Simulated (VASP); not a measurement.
# BaFe2S4 (I422) in VASP: single point with PBEsol

Aim: the single point of BaFe2S4 with PBEsol.

Program: VASP 6.6.1. These are calculated values, not measurements. Logs are shortened: lines on timing, memory, paths and dates and some standing lists are left out, and cuts for length are marked.

## Step 1: The cell of the first run

Symmetry: I422, No. 97, tetragonal system. Conventional cell: a = 7.876 Å, b = 7.876 Å, c = 5.215 Å, α = 90.00°, β = 90.00°, γ = 90.00°. Ba (site symmetry 422) has 8 S at 3.26 Å and 4 Fe at 3.94 Å within 4.3 Å. Fe (site symmetry 222) has 4 S at 2.14 Å and 2 Fe at 2.61 Å within 2.8 Å. S (site symmetry 2) has 2 Fe at 2.14 Å within 2.8 Å.

## Step 2: Single point, PBEsol, collinear spin, ferromagnetic start

The input, INCAR:

```
SYSTEM = BaFe2S4
  ALGO = Normal
  EDIFF = 1E-7
  ENCUT = 520
  GGA = PS
  ISIF = 2
  ISMEAR = 0
  ISPIN = 2
  LASPH = .TRUE.
  LCHARG = .TRUE.
  LELF = .TRUE.
  LMAXMIX = 4
  LORBIT = 11
  LREAL = .FALSE.
  LVHAR = .TRUE.
  LWAVE = .FALSE.
  MAGMOM = 0 4 4 0 0 0 0
  NBANDS = 38
  NELM = 150
  PREC = Accurate
  SIGMA = 0.1
```

The input, KPOINTS:

```
k-points
0
G
  4 4 4
  0 0 0
```

The input, POSCAR:

```
BaFe2S4
1.0
   -3.9382160000      3.9382160000      2.6073800000
    3.9382160000     -3.9382160000      2.6073800000
    3.9382160000      3.9382160000     -2.6073800000
Ba Fe S
1 2 4
Direct
    0.0000000000      0.0000000000      0.0000000000
    0.5000000000      0.0000000000      0.5000000000
    0.0000000000      0.5000000000      0.5000000000
    0.4029115000      0.9029115000      0.8058230000
    0.5970885000      0.4029115000      0.5000000000
    0.9029115000      0.0970885000      0.5000000000
    0.0970885000      0.5970885000      0.1941770000
```

Potentials or basis: VASP PAW PBE potentials, release 64 (Ba_sv, Fe, S).

Started as:

```bash
$ cat potpaw_PBE.64/Ba_sv/POTCAR potpaw_PBE.64/Fe/POTCAR potpaw_PBE.64/S/POTCAR > POTCAR
$ mpirun -np 1 vasp_std > vasp.out
```

OUTCAR:

```text
SYSTEM = BaFe2S4
   EDIFF = 1E-7
   ENCUT = 520
   GGA = PS
   ISIF = 2
   ISMEAR = 0
   ISPIN = 2
   LASPH = .TRUE.
   LORBIT = 11
   LREAL = .FALSE.
   NELM = 150
   PREC = Accurate

 ion  position               nearest neighbor table
   1  0.000  0.000  0.000-   5 3.26   6 3.26   6 3.26   5 3.26   7 3.26   4 3.26   7 3.26   4 3.26

   2  0.500  0.000  0.500-   4 2.14   7 2.14   6 2.14   5 2.14   3 2.61   3 2.61
   3  0.000  0.500  0.500-   7 2.14   4 2.14   6 2.14   5 2.14   2 2.61   2 2.61
   4  0.403  0.903  0.806-   2 2.14   3 2.14   1 3.26   1 3.26
   5  0.597  0.403  0.500-   2 2.14   3 2.14   1 3.26   1 3.26
   6  0.903  0.097  0.500-   2 2.14   3 2.14   1 3.26   1 3.26
   7  0.097  0.597  0.194-   3 2.14   2 2.14   1 3.26   1 3.26

  LATTYP: Found a body centered tetragonal cell.
 ALAT       =     7.8764320000
 C/A-ratio  =     0.6620713541

  Lattice vectors:

 A1 = (  -3.9382160000,   3.9382160000,   2.6073800000)
 A2 = (   3.9382160000,  -3.9382160000,   2.6073800000)
 A3 = (   3.9382160000,   3.9382160000,  -2.6073800000)

Analysis of symmetry for initial positions (statically):
=====================================================================
 Subroutine PRICEL returns:
 Original cell was already a primitive cell.

 Routine SETGRP: Setting up the symmetry group for a
 body centered tetragonal supercell.

 Subroutine GETGRP returns: Found  8 space group operations
 (whereof  8 operations were pure point group operations)
 out of a pool of 16 trial point group operations.

The static configuration has the point symmetry D_4 .

Analysis of symmetry for dynamics (positions and initial velocities):
=====================================================================
 Subroutine PRICEL returns:
 Original cell was already a primitive cell.

 Routine SETGRP: Setting up the symmetry group for a
 body centered tetragonal supercell.

 Subroutine GETGRP returns: Found  8 space group operations
 (whereof  8 operations were pure point group operations)
 out of a pool of 16 trial point group operations.

The dynamic configuration has the point symmetry D_4 .

Analysis of structural, dynamic, and magnetic symmetry:
=====================================================================
 Subroutine PRICEL returns:
 Original cell was already a primitive cell.

 Routine SETGRP: Setting up the symmetry group for a
 body centered tetragonal supercell.

 Subroutine GETGRP returns: Found  8 space group operations
 (whereof  8 operations were pure point group operations)
 out of a pool of 16 trial point group operations.

The overall configuration has the point symmetry D_4 .

 Subroutine INISYM returns: Found  8 space group operations
 (whereof  8 operations are pure point group operations),
 and found     1 'primitive' translations

----------------------------------------------------------------------------------------

                                     Primitive cell

  volume of cell :     161.7571

  direct lattice vectors                    reciprocal lattice vectors
    -3.938216000  3.938216000  2.607380000     0.000000000  0.126961040  0.191763379
     3.938216000 -3.938216000  2.607380000     0.126961040  0.000000000  0.191763379
     3.938216000  3.938216000 -2.607380000     0.126961040  0.126961040  0.000000000

  length of vectors
     6.149595189  6.149595189  6.149595189     0.229983259  0.229983259  0.179550025

  position of ions in fractional coordinates (direct lattice)
     0.000000000  0.000000000  0.000000000
     0.500000000  0.000000000  0.500000000
     0.000000000  0.500000000  0.500000000
     0.402911500  0.902911500  0.805823000
     0.597088500  0.402911500  0.500000000
     0.902911500  0.097088500  0.500000000
     0.097088500  0.597088500  0.194177000

  ion indices of the primitive-cell ions
   primitive index   ion index
                 1           1
                 2           2
                 3           3
                 4           4
                 5           5
                 6           6
                 7           7

----------------------------------------------------------------------------------------

 KPOINTS: k-points

Automatic generation of k-mesh.
 Grid dimensions read from file:
 generate k-points for:    4    4    4

 Generating k-lattice:

  Cartesian coordinates                     Fractional coordinates (reciprocal lattice)
     0.000000000  0.031740260  0.047940845     0.250000000  0.000000000  0.000000000
     0.031740260  0.000000000  0.047940845     0.000000000  0.250000000  0.000000000
     0.031740260  0.031740260  0.000000000     0.000000000  0.000000000  0.250000000

  Length of vectors
     0.057495815  0.057495815  0.044887506

  Shift w.r.t. Gamma in fractional coordinates (k-lattice)
     0.000000000  0.000000000  0.000000000

 Subroutine IBZKPT returns following result:
 ===========================================

 Found     13 irreducible k-points:

 Following reciprocal coordinates:
            Coordinates               Weight
  0.000000  0.000000  0.000000      1.000000
  0.250000 -0.000000  0.000000      8.000000
  0.500000 -0.000000  0.000000      4.000000
  0.250000  0.250000  0.000000      8.000000
  0.500000  0.250000  0.000000     16.000000
 -0.250000  0.250000  0.000000      4.000000
  0.500000  0.500000  0.000000      2.000000
  0.250000  0.250000  0.250000      2.000000
 -0.250000  0.250000  0.250000      4.000000
  0.500000  0.500000  0.250000      4.000000
 -0.250000  0.500000  0.250000      8.000000
 -0.250000 -0.250000  0.250000      2.000000
  0.500000  0.500000  0.500000      1.000000
   k-points           NKPTS =     13   k-points in BZ     NKDIM =     13   number of bands    NBANDS=     38
   number of dos      NEDOS =    301   number of ions     NIONS =      7
   total plane-waves  NPLWV = 110592
   dimension x,y,z NGX =    48 NGY =   48 NGZ =   48
   dimension x,y,z NGXF=    96 NGYF=   96 NGZF=   96
   ions per type =               1   2   4
   NGX,Y,Z   is equivalent  to a cutoff of  12.98, 12.98, 12.98 a.u.
   NGXF,Y,Z  is equivalent  to a cutoff of  25.95, 25.95, 25.95 a.u.
 SYSTEM =  BaFe2S4
   PREC   = accura    normal or accurate (medium, high low for compatibility)
   ISTART =      0    job   : 0-new  1-cont  2-samecut
   ICHARG =      2    charge: 1-file 2-atom 10-const
   ISPIN  =      2    spin polarized calculation?
   LNONCOLLINEAR =      F non collinear calculations
   LSORBIT =      F    spin-orbit coupling
   LASPH  =      T    aspherical Exc in radial PAW
   ENCUT  =  520.0 eV  38.22 Ry    6.18 a.u.  11.43 11.43 11.43*2*pi/ulx,y,z
   NELM   =    150;   NELMIN=  2; NELMDL= -5     # of ELM steps
   EDIFF  = 0.1E-06   stopping-criterion for ELM
   LREAL  =      F    real-space projection
   EDIFFG = 0.1E-05   stopping-criterion for IOM
   NSW    =      0    number of steps for IOM
   IBRION =     -1    ionic relax: 0-MD 1-quasi-New 2-CG
   NFREE  =      0    steps in history (QN), initial steepest desc. (CG)
   ISIF   =      2    stress and relaxation
   ISYM   =      2    0-nonsym 1-usesym 2-fastsym
   POTIM  = 0.5000    time-step for ionic-motion
   TEBEG  =    0.0;   TEEND  =   0.0 temperature during run
   PSTRESS=    0.0 pullay stress
   NELECT =      50.0000    total number of electrons
   NUPDOWN=      -1.0000    fix difference up-down
   EMIN   =  10.00;   EMAX   =-10.00  energy-range for DOS
   EFERMI =   0.00;   METHOD = LEGACY
   ISMEAR =     0;   SIGMA  =   0.10  broadening in eV -4-tet -1-fermi 0-gaus
   EFERMI_NEDOS =   21; number of points for ismear=-14 and -15
   IALGO  =     38    algorithm
   IMIX   =      4    mixing-type and parameters
     AMIX     =   0.40;   BMIX     =  1.00
     AMIX_MAG =   1.60;   BMIX_MAG =  1.00
  volume/ion in A,a.u.               =      23.11       155.94
  Fermi-wavevector in a.u.,A,eV,Ry     =   1.106905  2.091747 16.670386  1.225239
  Thomas-Fermi vector in A             =   2.243412
   LORBIT       =     11    0 simple, 1 ext, 2 COOP (PROOUT), +10 PAW based schemes
   GGA     = PS    functional components
   LHFCALC =     F    Hartree Fock is set to
   AEXX    =    0.0000 exact exchange contribution
   IVDW    =     0    specifies the selected vdW correction
   LEPSILON=     F    determine dielectric tensor
   LRPA    =     F    only Hartree local field effects (RPA)
 spin polarized calculation
 Gauss-broadening in eV      SIGMA  =   0.10
  energy-cutoff  :      520.00
  volume of cell :      161.76
 maximum number of plane-waves:      4413
 NGX is ok and might be reduce to    48
   NGX = 23   NGY = 23   NGZ = 23

 number of electron      50.0000010 magnetization       2.0589380

 Free energy of the ion-electron system (eV)
  ---------------------------------------------------
  ext. energy  EPLUGINS =         0.00000000
  ---------------------------------------------------
  free energy    TOTEN  =       -43.61144838 eV

  energy without entropy =      -43.59378024  energy(sigma->0) =      -43.60261431

 E-fermi :   3.3997     XC(G=0):  -9.3771

 val. band max:        3.3499456589   @ k =   0.5000   0.5000   0.5000
 cond. band min:       3.4026826956   @ k =  -0.2500   0.5000   0.2500
 fundamental gap:      0.0527370366
 Fermi energy:         3.3996569632

 spin component 1

 k-point     1 :       0.0000    0.0000    0.0000
  band No.  band energies     occupation
      1     -24.2498      1.00000
      2     -10.5217      1.00000
      3      -9.7010      1.00000
      4      -9.7010      1.00000
      5      -9.5209      1.00000
      6      -9.3826      1.00000
[... 29 lines left out ...]
     36       9.3034      0.00000
     37      10.2159      0.00000

 k-point     2 :       0.2500   -0.0000    0.0000
  band No.  band energies     occupation
      1     -24.2485      1.00000
      2     -10.4468      1.00000
      3      -9.9042      1.00000
      4      -9.6106      1.00000
      5      -9.5806      1.00000
      6      -9.2453      1.00000
[... 432 lines left out ...]
 k-point    13 :       0.5000    0.5000    0.5000
  band No.  band energies     occupation
      1     -24.2477      1.00000
      2     -10.2985      1.00000
      3     -10.2985      1.00000
      4     -10.0348      1.00000
      5      -9.8084      1.00000
      6      -8.7038      1.00000
[... 29 lines left out ...]
     36       8.7047      0.00000
     37       9.7497      0.00000
 Fermi energy:         3.3996569632

 spin component 2

 k-point     1 :       0.0000    0.0000    0.0000
  band No.  band energies     occupation
      1     -24.2349      1.00000
      2     -10.4551      1.00000
      3      -9.6642      1.00000
      4      -9.6642      1.00000
      5      -9.4992      1.00000
      6      -9.3122      1.00000
[... 29 lines left out ...]
     36       9.3592      0.00000
     37      10.3449      0.00000

 k-point     2 :       0.2500   -0.0000    0.0000
  band No.  band energies     occupation
      1     -24.2336      1.00000
      2     -10.3850      1.00000
      3      -9.8561      1.00000
      4      -9.5705      1.00000
      5      -9.5410      1.00000
      6      -9.1937      1.00000
[... 432 lines left out ...]
 k-point    13 :       0.5000    0.5000    0.5000
  band No.  band energies     occupation
      1     -24.2329      1.00000
      2     -10.2432      1.00000
      3     -10.2432      1.00000
      4      -9.9701      1.00000
      5      -9.7675      1.00000
      6      -8.6572      1.00000
[... 29 lines left out ...]
     36       8.8394      0.00000
     37       9.8985      0.00000
 [bands above 37 left out]

------------------------ aborting loop because EDIFF is reached ----------------------------------------

  FORCE on cell =-STRESS in cart. coord.  units (eV):
  Direction    XX          YY          ZZ          XY          YZ          ZX
  --------------------------------------------------------------------------------------
  -------------------------------------------------------------------------------------
  Total       -2.9775636     -2.9775636     -3.7138460      0.0000000      0.0000000      0.0000000
  in kB      -29.4922725    -29.4922725    -36.7850277      0.0000000      0.0000000      0.0000000
  external PRESSURE =     -31.9231909 kB  Pullay stress =       0.0000000 kB

 VOLUME and BASIS-vectors are now :
 -----------------------------------------------------------------------------
  energy-cutoff  :      520.00
  volume of cell :      161.76
      direct lattice vectors                 reciprocal lattice vectors
    -3.938216000  3.938216000  2.607380000     0.000000000  0.126961040  0.191763379
     3.938216000 -3.938216000  2.607380000     0.126961040  0.000000000  0.191763379
     3.938216000  3.938216000 -2.607380000     0.126961040  0.126961040  0.000000000

 POSITION                                       TOTAL-FORCE (eV/Angst)
 -----------------------------------------------------------------------------------
      0.00000      0.00000      0.00000        -0.000000      0.000000     -0.000000
      0.00000      3.93822      0.00000        -0.000000      0.000000     -0.000000
      3.93822      0.00000      0.00000        -0.000000      0.000000     -0.000000
      5.14261      1.20440      1.30369        -0.220922     -0.220922      0.000000
      1.20440      2.73382      1.30369        -0.220922      0.220922      0.000000
     -1.20440      5.14261      1.30369         0.220922     -0.220922      0.000000
      2.73382     -1.20440      1.30369         0.220922      0.220922     -0.000000
 -----------------------------------------------------------------------------------
    total drift:                               -0.000000      0.000000      0.000000

  FREE ENERGIE OF THE ION-ELECTRON SYSTEM (eV)
  ---------------------------------------------------
  free  energy   TOTEN  =       -43.6114483841 eV

  energy  without entropy=      -43.5937802357  energy(sigma->0) =      -43.60261431

 total charge

# of ion       s       p       d       tot
------------------------------------------
    1        1.992   5.594   0.272   7.858
    2        0.478   0.608   6.440   7.526
    3        0.478   0.608   6.440   7.526
    4        1.342   2.334   0.000   3.676
    5        1.342   2.334   0.000   3.676
    6        1.342   2.334   0.000   3.676
    7        1.342   2.334   0.000   3.676
--------------------------------------------------
tot          8.316  16.146  13.152  37.614

 magnetization (x)

# of ion       s       p       d       tot
------------------------------------------
    1        0.005   0.005   0.012   0.022
    2        0.003   0.003   0.790   0.796
    3        0.003   0.003   0.790   0.796
    4        0.001   0.042   0.000   0.043
    5        0.001   0.042   0.000   0.043
    6        0.001   0.042   0.000   0.043
    7        0.001   0.042   0.000   0.043
--------------------------------------------------
tot          0.015   0.177   1.593   1.784
```

Run time: 4.7 min. Hardware: 1 thread of Intel Xeon Platinum 8259CL at 2.50GHz (Skylake/Cascade Lake), shared host; peak memory 0.47 GiB.

Results:

```yaml
Free_energy: -43.6114 eV
Pressure: -3.2 GPa
Largest_force: 0.312 eV/Å
Net_moment: 2.06 μB per cell
Site_moments: Ba +0.02; Fe +0.80; S +0.04 μB
Valence_electrons_inside_the_program's_atomic_spheres: Ba 7.86; Fe 7.53; S 3.68
```

Forces on the atoms (eV/Å):
```
Ba   0.000  0.000  0.000
Fe   0.000  0.000  0.000
Fe   0.000  0.000  0.000
S   -0.221 -0.221  0.000
S   -0.221  0.221  0.000
S    0.221 -0.221  0.000
S    0.221  0.221  0.000
```

Caveat: the k points lie up to 0.36 Å⁻¹ apart; the PAW data sets were made with another functional, which shifts forces and pressure a little; spin-orbit coupling is left out, which moves the levels of the heavy elements; the moment fell far below its start of 4 μB, so a state of higher moment may lie lower in energy; only a ferromagnetic start was run, and an antiferromagnetic order may lie lower in energy.
